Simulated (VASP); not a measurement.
# Cr (Im-3m) in VASP: a series of runs, part 2 of 2

VASP 6.6.1. Earlier steps stand in the parts before.

### 3 Single point, BLYP, collinear spin, ferromagnetic start

File INCAR:

```
SYSTEM = Cr
PREC = Accurate
ENCUT = 520
EDIFF = 1E-6
ISMEAR = -1
SIGMA = 0.15
LREAL = .False.
LASPH = .True.
NELM = 150
ALGO = Normal
ISIF = 2
LWAVE = .False.
LCHARG = .False.
ISPIN = 2
MAGMOM = 3 3
LORBIT = 11
LMAXMIX = 4
GGA = B5
ALDAX = 1.0
AGGAX = 1.0
AGGAC = 1.0
ALDAC = 0.0
NBANDS = 23
```

File KPOINTS:

```
regular mesh
0
Gamma
  11 11 11
  0 0 0
```

File POSCAR:

```
Cr
1.0
    2.9688990000      0.0000000000      0.0000000000
    0.0000000000      2.9688990000      0.0000000000
    0.0000000000      0.0000000000      2.9688990000
Cr
2
Direct
    0.0000000000      0.0000000000      0.0000000000
    0.5000000000      0.5000000000      0.5000000000
```

Potentials or basis: VASP PAW PBE potentials, release 64 (Cr_pv).

On the command line:

```console
$ cat potpaw_PBE.64/Cr_pv/POTCAR > POTCAR
$ mpirun -np 1 vasp_std > vasp.out
```

OUTCAR:

```text
SYSTEM = Cr
   PREC = Accurate
   ENCUT = 520
   EDIFF = 1E-6
   ISMEAR = -1
   LREAL = .False.
   LASPH = .True.
   NELM = 150
   ISIF = 2
   ISPIN = 2
   LORBIT = 11
   GGA = B5

 ion  position               nearest neighbor table
   1  0.000  0.000  0.000-   2 2.57   2 2.57   2 2.57   2 2.57   2 2.57   2 2.57   2 2.57   2 2.57

   2  0.500  0.500  0.500-   1 2.57   1 2.57   1 2.57   1 2.57   1 2.57   1 2.57   1 2.57   1 2.57

  LATTYP: Found a simple cubic cell.
 ALAT       =     2.9688990000

  Lattice vectors:

 A1 = (   2.9688990000,   0.0000000000,   0.0000000000)
 A2 = (   0.0000000000,   2.9688990000,   0.0000000000)
 A3 = (   0.0000000000,   0.0000000000,   2.9688990000)

Analysis of symmetry for initial positions (statically):
=====================================================================
 Subroutine PRICEL returns following result:

  LATTYP: Found a body centered cubic cell.
 ALAT       =     2.9688990000
[... 12 lines left out ...]
 Subroutine GETGRP returns: Found 48 space group operations
 (whereof 48 operations were pure point group operations)
 out of a pool of 48 trial point group operations.

The static configuration has the point symmetry O_h .

Analysis of symmetry for dynamics (positions and initial velocities):
=====================================================================
 Subroutine PRICEL returns following result:

  LATTYP: Found a body centered cubic cell.
 ALAT       =     2.9688990000
[... 12 lines left out ...]
 Subroutine GETGRP returns: Found 48 space group operations
 (whereof 48 operations were pure point group operations)
 out of a pool of 48 trial point group operations.

The dynamic configuration has the point symmetry O_h .

Analysis of structural, dynamic, and magnetic symmetry:
=====================================================================
 Subroutine PRICEL returns following result:

  LATTYP: Found a body centered cubic cell.
 ALAT       =     2.9688990000
[... 12 lines left out ...]
 Subroutine GETGRP returns: Found 48 space group operations
 (whereof 48 operations were pure point group operations)
 out of a pool of 48 trial point group operations.

The overall configuration has the point symmetry O_h .

 Subroutine INISYM returns: Found 48 space group operations
 (whereof 48 operations are pure point group operations),
 and found     2 'primitive' translations

----------------------------------------------------------------------------------------

                                     Primitive cell

  volume of cell :      13.0845

  direct lattice vectors                    reciprocal lattice vectors
     1.484449500  1.484449500 -1.484449500     0.336825200  0.336825200  0.000000000
    -1.484449500  1.484449500  1.484449500    -0.000000000  0.336825200  0.336825200
     1.484449500 -1.484449500  1.484449500     0.336825200  0.000000000  0.336825200

  length of vectors
     2.571141955  2.571141955  2.571141955     0.476342766  0.476342766  0.476342766

  position of ions in fractional coordinates (direct lattice)
     0.000000000  0.000000000  0.000000000

  ion indices of the primitive-cell ions
   primitive index   ion index
                 1           1

----------------------------------------------------------------------------------------

 KPOINTS: regular mesh

Automatic generation of k-mesh.
 Grid dimensions read from file:
 generate k-points for:   11   11   11

[... 53 lines left out ...]
 SYSTEM =  Cr
   PREC   = accura    normal or accurate (medium, high low for compatibility)
   ISTART =      0    job   : 0-new  1-cont  2-samecut
   ICHARG =      2    charge: 1-file 2-atom 10-const
   ISPIN  =      2    spin polarized calculation?
   LNONCOLLINEAR =      F non collinear calculations
   LSORBIT =      F    spin-orbit coupling
   LASPH  =      T    aspherical Exc in radial PAW
   ENCUT  =  520.0 eV  38.22 Ry    6.18 a.u.   5.52  5.52  5.52*2*pi/ulx,y,z
   NELM   =    150;   NELMIN=  2; NELMDL= -5     # of ELM steps
   EDIFF  = 0.1E-05   stopping-criterion for ELM
   LREAL  =      F    real-space projection
   EDIFFG = 0.1E-04   stopping-criterion for IOM
   NSW    =      0    number of steps for IOM
   IBRION =     -1    ionic relax: 0-MD 1-quasi-New 2-CG
   NFREE  =      0    steps in history (QN), initial steepest desc. (CG)
   ISIF   =      2    stress and relaxation
   ISYM   =      2    0-nonsym 1-usesym 2-fastsym
   POTIM  = 0.5000    time-step for ionic-motion
   TEBEG  =    0.0;   TEEND  =   0.0 temperature during run
   PSTRESS=    0.0 pullay stress
   NELECT =      24.0000    total number of electrons
   NUPDOWN=      -1.0000    fix difference up-down
   EMIN   =  10.00;   EMAX   =-10.00  energy-range for DOS
   EFERMI =   0.00;   METHOD = LEGACY
   ISMEAR =    -1;   SIGMA  =   0.15  broadening in eV -4-tet -1-fermi 0-gaus
   EFERMI_NEDOS =   21; number of points for ismear=-14 and -15
   IALGO  =     38    algorithm
   IMIX   =      4    mixing-type and parameters
     AMIX     =   0.40;   BMIX     =  1.00
     AMIX_MAG =   1.60;   BMIX_MAG =  1.00
  volume/ion in A,a.u.               =      13.08        88.30
  Fermi-wavevector in a.u.,A,eV,Ry     =   1.590559  3.005721 34.421085  2.529878
  Thomas-Fermi vector in A             =   2.689235
   LORBIT       =     11    0 simple, 1 ext, 2 COOP (PROOUT), +10 PAW based schemes
   GGA     = B5    functional components
   LHFCALC =     F    Hartree Fock is set to
   AEXX    =    0.0000 exact exchange contribution
   IVDW    =     0    specifies the selected vdW correction
   LEPSILON=     F    determine dielectric tensor
   LRPA    =     F    only Hartree local field effects (RPA)
 spin polarized calculation
  energy-cutoff  :      520.00
  volume of cell :       26.17
 maximum number of plane-waves:       739
 NGX is ok and might be reduce to    24
   NGX = 11   NGY = 11   NGZ = 11

 number of electron      24.0000016 magnetization       0.0000355

 number of electron      24.0000016 magnetization      -0.0000874

 Free energy of the ion-electron system (eV)
  ---------------------------------------------------
  ext. energy  EPLUGINS =         0.00000000
  ---------------------------------------------------
  free energy    TOTEN  =       -16.56360948 eV

  energy without entropy =      -16.41938826  energy(sigma->0) =      -16.49149887

 E-fermi :   9.7176     XC(G=0): -12.4034

 val. band max:        9.7091574565   @ k =   0.1818   0.1818   0.0909
 cond. band min:       9.7185225252   @ k =   0.3636   0.0000   0.0000
 fundamental gap:      0.0093650687
 Fermi energy:         9.7175703320

 spin component 1

 k-point     1 :       0.0000    0.0000    0.0000
  band No.  band energies     occupation
      1     -33.3843      1.00000
      2     -33.3843      1.00000
      3     -33.3843      1.00000
      4     -32.9482      1.00000
      5     -32.9482      1.00000
      6     -32.9482      1.00000
[... 613 lines left out ...]
     22      21.3670      0.00000
     23      27.2271      0.00000

 [... further k-points ...]

 spin component 2

 k-point     1 :       0.0000    0.0000    0.0000
  band No.  band energies     occupation
      1     -33.3844      1.00000
      2     -33.3844      1.00000
      3     -33.3844      1.00000
      4     -32.9483      1.00000
      5     -32.9483      1.00000
      6     -32.9483      1.00000
[... 613 lines left out ...]
     22      21.3669      0.00000
     23      27.2271      0.00000

 [... further k-points ...]
[... 5 lines left out ...]
  --------------------------------------------------------------------------------------
  -------------------------------------------------------------------------------------
  Total       -2.8384731     -2.8384731     -2.8384731     -0.0000000     -0.0000000      0.0000000
  in kB     -173.7837223   -173.7837223   -173.7837223     -0.0000000     -0.0000000      0.0000000
  external PRESSURE =    -173.7837223 kB  Pullay stress =       0.0000000 kB

 VOLUME and BASIS-vectors are now :
 -----------------------------------------------------------------------------
  energy-cutoff  :      520.00
  volume of cell :       26.17
      direct lattice vectors                 reciprocal lattice vectors
     2.968899000  0.000000000  0.000000000     0.336825200  0.000000000  0.000000000
     0.000000000  2.968899000  0.000000000     0.000000000  0.336825200  0.000000000
     0.000000000  0.000000000  2.968899000     0.000000000  0.000000000  0.336825200

 POSITION                                       TOTAL-FORCE (eV/Angst)
 -----------------------------------------------------------------------------------
      0.00000      0.00000      0.00000         0.000000      0.000000      0.000000
      1.48445      1.48445      1.48445        -0.000000     -0.000000     -0.000000
 -----------------------------------------------------------------------------------
    total drift:                                0.000000      0.000000     -0.000000

  FREE ENERGIE OF THE ION-ELECTRON SYSTEM (eV)
  ---------------------------------------------------
  free  energy   TOTEN  =       -16.5636094828 eV

  energy  without entropy=      -16.4193882648  energy(sigma->0) =      -16.49149887

 total charge

# of ion       s       p       d       tot
------------------------------------------
    1        0.369   6.321   4.150  10.840
    2        0.369   6.321   4.150  10.840
--------------------------------------------------
tot          0.738  12.641   8.300  21.680

 magnetization (x)

# of ion       s       p       d       tot
------------------------------------------
    1       -0.000  -0.000  -0.000  -0.000
    2       -0.000  -0.000  -0.000  -0.000
--------------------------------------------------
tot         -0.000  -0.000  -0.000  -0.000
```

OSZICAR:

```text
N       E                     dE             d eps       ncg     rms          rms(c)
DAV:   1     0.248680993170E+03    0.24868E+03   -0.13295E+04  5152   0.127E+03
DAV:   2    -0.899999993421E+01   -0.25768E+03   -0.24834E+03  5264   0.376E+02
DAV:   3    -0.169882583273E+02   -0.79883E+01   -0.79160E+01  6398   0.780E+01
DAV:   4    -0.170598133762E+02   -0.71555E-01   -0.71450E-01  5772   0.743E+00
DAV:   5    -0.170607977646E+02   -0.98439E-03   -0.98405E-03  5525   0.827E-01    0.227E+01
DAV:   6    -0.164534400627E+02    0.60736E+00   -0.97883E+00  5418   0.346E+01    0.552E+00
DAV:   7    -0.165568420954E+02   -0.10340E+00   -0.37673E-01  5488   0.508E+00    0.312E+00
DAV:   8    -0.165655720725E+02   -0.87300E-02   -0.10043E-02  5782   0.111E+00    0.122E+00
DAV:   9    -0.165626717075E+02    0.29004E-02   -0.62128E-03  5313   0.770E-01    0.348E-01
DAV:  10    -0.165634972507E+02   -0.82554E-03   -0.16241E-03  5579   0.384E-01    0.106E-01
DAV:  11    -0.165636055336E+02   -0.10828E-03   -0.63274E-05  5768   0.673E-02    0.310E-02
DAV:  12    -0.165636136442E+02   -0.81106E-05   -0.16727E-05  5747   0.325E-02    0.163E-02
DAV:  13    -0.165636095094E+02    0.41347E-05   -0.62253E-06  5530   0.187E-02    0.388E-03
DAV:  14    -0.165636094828E+02    0.26586E-07   -0.38250E-07  3003   0.636E-03
   1 F= -.16563609E+02 E0= -.16491499E+02  d E =-.144221E+00  mag=     0.0000
```

Wall time 96 s (1 thread of Intel Xeon 8259CL, shared host); peak memory 0.18 GiB.

What came out:

| Item | Value |
| --- | --- |
| Free energy | -16.5636 eV |
| Pressure | -17.4 GPa |
| Band gap on the k mesh | zero (filled and empty bands overlap) |
| Net moment | 0.00 μB per cell |
| Valence electrons inside the program's atomic spheres | Cr 10.84 |

Caveat: the cell stands under tension; an empty level that is flat over the whole mesh marks a ghost state of the potentials, not a band; the moments typed at the start vanished in this run; the PAW data sets were made with another functional, which shifts forces and pressure a little.

### 4 Single point, LDA, collinear spin, ferromagnetic start

File INCAR:

```
ALGO = Normal
EDIFF = 1E-7
ENCUT = 520
ISIF = 2
ISMEAR = -1
ISPIN = 2
LASPH = T
LCHARG = T
LELF = T
LMAXMIX = 4
LORBIT = 11
LREAL = F
LVHAR = T
LWAVE = F
MAGMOM = 3 3
NBANDS = 23
NELM = 150
PREC = Accurate
SIGMA = 0.15
```

File KPOINTS:

```
k-points
0
Gamma
  11 11 11
```

POSCAR is that of step 3.

Potentials or basis: VASP PAW LDA potentials, release 64 (Cr_pv).

On the command line:

```console
$ cat potpaw_LDA.64/Cr_pv/POTCAR > POTCAR
$ mpirun -np 1 vasp_std > vasp.out
```

OUTCAR:

```text
EDIFF = 1E-7
   ENCUT = 520
   ISIF = 2
   ISMEAR = -1
   ISPIN = 2
   LASPH = T
   LORBIT = 11
   LREAL = F
   NELM = 150
   PREC = Accurate

 ion  position               nearest neighbor table
   1  0.000  0.000  0.000-   2 2.57   2 2.57   2 2.57   2 2.57   2 2.57   2 2.57   2 2.57   2 2.57

   2  0.500  0.500  0.500-   1 2.57   1 2.57   1 2.57   1 2.57   1 2.57   1 2.57   1 2.57   1 2.57

  LATTYP: Found a simple cubic cell.
 ALAT       =     2.9688990000

  Lattice vectors:

 A1 = (   2.9688990000,   0.0000000000,   0.0000000000)
 A2 = (   0.0000000000,   2.9688990000,   0.0000000000)
 A3 = (   0.0000000000,   0.0000000000,   2.9688990000)

Analysis of symmetry for initial positions (statically):
=====================================================================
 Subroutine PRICEL returns following result:

  LATTYP: Found a body centered cubic cell.
 ALAT       =     2.9688990000
[... 12 lines left out ...]
 Subroutine GETGRP returns: Found 48 space group operations
 (whereof 48 operations were pure point group operations)
 out of a pool of 48 trial point group operations.

The static configuration has the point symmetry O_h .

Analysis of symmetry for dynamics (positions and initial velocities):
=====================================================================
 Subroutine PRICEL returns following result:

  LATTYP: Found a body centered cubic cell.
 ALAT       =     2.9688990000
[... 12 lines left out ...]
 Subroutine GETGRP returns: Found 48 space group operations
 (whereof 48 operations were pure point group operations)
 out of a pool of 48 trial point group operations.

The dynamic configuration has the point symmetry O_h .

Analysis of structural, dynamic, and magnetic symmetry:
=====================================================================
 Subroutine PRICEL returns following result:

  LATTYP: Found a body centered cubic cell.
 ALAT       =     2.9688990000
[... 12 lines left out ...]
 Subroutine GETGRP returns: Found 48 space group operations
 (whereof 48 operations were pure point group operations)
 out of a pool of 48 trial point group operations.
[... 138 lines left out ...]

 number of electron      24.0000017 magnetization       0.0000377

 Free energy of the ion-electron system (eV)
  ---------------------------------------------------
  ext. energy  EPLUGINS =         0.00000000
  ---------------------------------------------------
  free energy    TOTEN  =       -20.69933088 eV

  energy without entropy =      -20.55576733  energy(sigma->0) =      -20.62754911

 E-fermi :   9.0532     XC(G=0): -13.2846

 val. band max:        9.0497598207   @ k =   0.4545   0.0909   0.0000
 cond. band min:       9.0638788077   @ k =   0.2727   0.0909   0.0000
 fundamental gap:      0.0141189869
 Fermi energy:         9.0531667951

 spin component 1

 k-point     1 :       0.0000    0.0000    0.0000
  band No.  band energies     occupation
      1     -33.8190      1.00000
      2     -33.8190      1.00000
      3     -33.8190      1.00000
      4     -33.3760      1.00000
      5     -33.3760      1.00000
      6     -33.3760      1.00000
[... 613 lines left out ...]
     22      20.5963      0.00000
     23      26.3823      0.00000

 [... further k-points ...]

 spin component 2

 k-point     1 :       0.0000    0.0000    0.0000
  band No.  band energies     occupation
      1     -33.8190      1.00000
      2     -33.8190      1.00000
      3     -33.8190      1.00000
      4     -33.3760      1.00000
      5     -33.3760      1.00000
      6     -33.3760      1.00000
[... 613 lines left out ...]
     22      20.5963      0.00000
     23      26.3825      0.00000

 [... further k-points ...]
[... 5 lines left out ...]
  --------------------------------------------------------------------------------------
  -------------------------------------------------------------------------------------
  Total       -6.1059175     -6.1059175     -6.1059175      0.0000000      0.0000000     -0.0000000
  in kB     -373.8309420   -373.8309420   -373.8309420      0.0000000      0.0000000     -0.0000000
  external PRESSURE =    -373.8309420 kB  Pullay stress =       0.0000000 kB

 VOLUME and BASIS-vectors are now :
 -----------------------------------------------------------------------------
  energy-cutoff  :      520.00
  volume of cell :       26.17
      direct lattice vectors                 reciprocal lattice vectors
     2.968899000  0.000000000  0.000000000     0.336825200  0.000000000  0.000000000
     0.000000000  2.968899000  0.000000000     0.000000000  0.336825200  0.000000000
     0.000000000  0.000000000  2.968899000     0.000000000  0.000000000  0.336825200

 POSITION                                       TOTAL-FORCE (eV/Angst)
 -----------------------------------------------------------------------------------
      0.00000      0.00000      0.00000         0.000000      0.000000      0.000000
      1.48445      1.48445      1.48445        -0.000000     -0.000000     -0.000000
 -----------------------------------------------------------------------------------
    total drift:                                0.000000      0.000000     -0.000000

  FREE ENERGIE OF THE ION-ELECTRON SYSTEM (eV)
  ---------------------------------------------------
  free  energy   TOTEN  =       -20.6993308824 eV

  energy  without entropy=      -20.5557673314  energy(sigma->0) =      -20.62754911

 total charge

# of ion       s       p       d       tot
------------------------------------------
    1        0.389   6.324   4.112  10.825
    2        0.389   6.324   4.112  10.825
--------------------------------------------------
tot          0.778  12.648   8.225  21.651

 magnetization (x)

# of ion       s       p       d       tot
------------------------------------------
    1       -0.000   0.000   0.000   0.000
    2       -0.000   0.000   0.000   0.000
--------------------------------------------------
tot         -0.000   0.000   0.000   0.000
```

Run time: 61 s. Hardware: 1 thread of Intel Xeon 8259CL, shared host; peak memory 0.16 GiB.

Results:

```
Free energy                                           : -20.6993 eV
Pressure                                              : -37.4 GPa
Band gap on the k mesh                                : zero (filled and empty bands overlap)
Net moment                                            : 0.00 μB per cell
Valence electrons inside the program's atomic spheres : Cr 10.82
```

Caveat: the cell stands under tension; an empty level that is flat over the whole mesh marks a ghost state of the potentials, not a band; the moments typed at the start vanished in this run.

### 5 Single point, PBEsol, collinear spin, ferromagnetic start

File INCAR:

```
ALGO = Normal
EDIFF = 1E-7
ENCUT = 520
GGA = PS
ISIF = 2
ISMEAR = -1
ISPIN = 2
LASPH = True
LCHARG = False
LMAXMIX = 4
LORBIT = 11
LREAL = False
LWAVE = False
MAGMOM = 3 3
NBANDS = 23
NELM = 150
PREC = Accurate
SIGMA = 0.15
```

KPOINTS is that of step 4.

POSCAR is that of step 4.

Potentials or basis: VASP PAW PBE potentials, release 64 (Cr_pv).

On the command line:

```console
$ cat potpaw_PBE.64/Cr_pv/POTCAR > POTCAR
$ mpirun -np 1 vasp_std > vasp.out
```

Run time: 80 s. Hardware: 1 thread of Intel Xeon 8259CL, shared host; peak memory 0.18 GiB.

It converged, with:

* Free energy: -20.0929 eV
* Pressure: -31.9 GPa
* Band gap on the k mesh: zero (filled and empty bands overlap)
* Net moment: 0.00 μB per cell
* Valence electrons inside the program's atomic spheres: Cr 10.81

Levels at points of the mesh, in eV from the Fermi level:
Spin up:
```csv
k point,band 10,band 11,band 12,band 13,band 14,band 15
"(0.00, 0.00, 0.00)",-0.72,-0.72,-0.72,1.00,1.00,2.12
```
Spin down:
| k point | band 10 | band 11 | band 12 | band 13 | band 14 | band 15 |
| --- | --- | --- | --- | --- | --- | --- |
| (0.00, 0.00, 0.00) | -0.72 | -0.72 | -0.72 | 1.00 | 1.00 | 2.12 |

Caveat: the cell stands under tension; an empty level that is flat over the whole mesh marks a ghost state of the potentials, not a band; the moments typed at the start vanished in this run; the PAW data sets were made with another functional, which shifts forces and pressure a little.
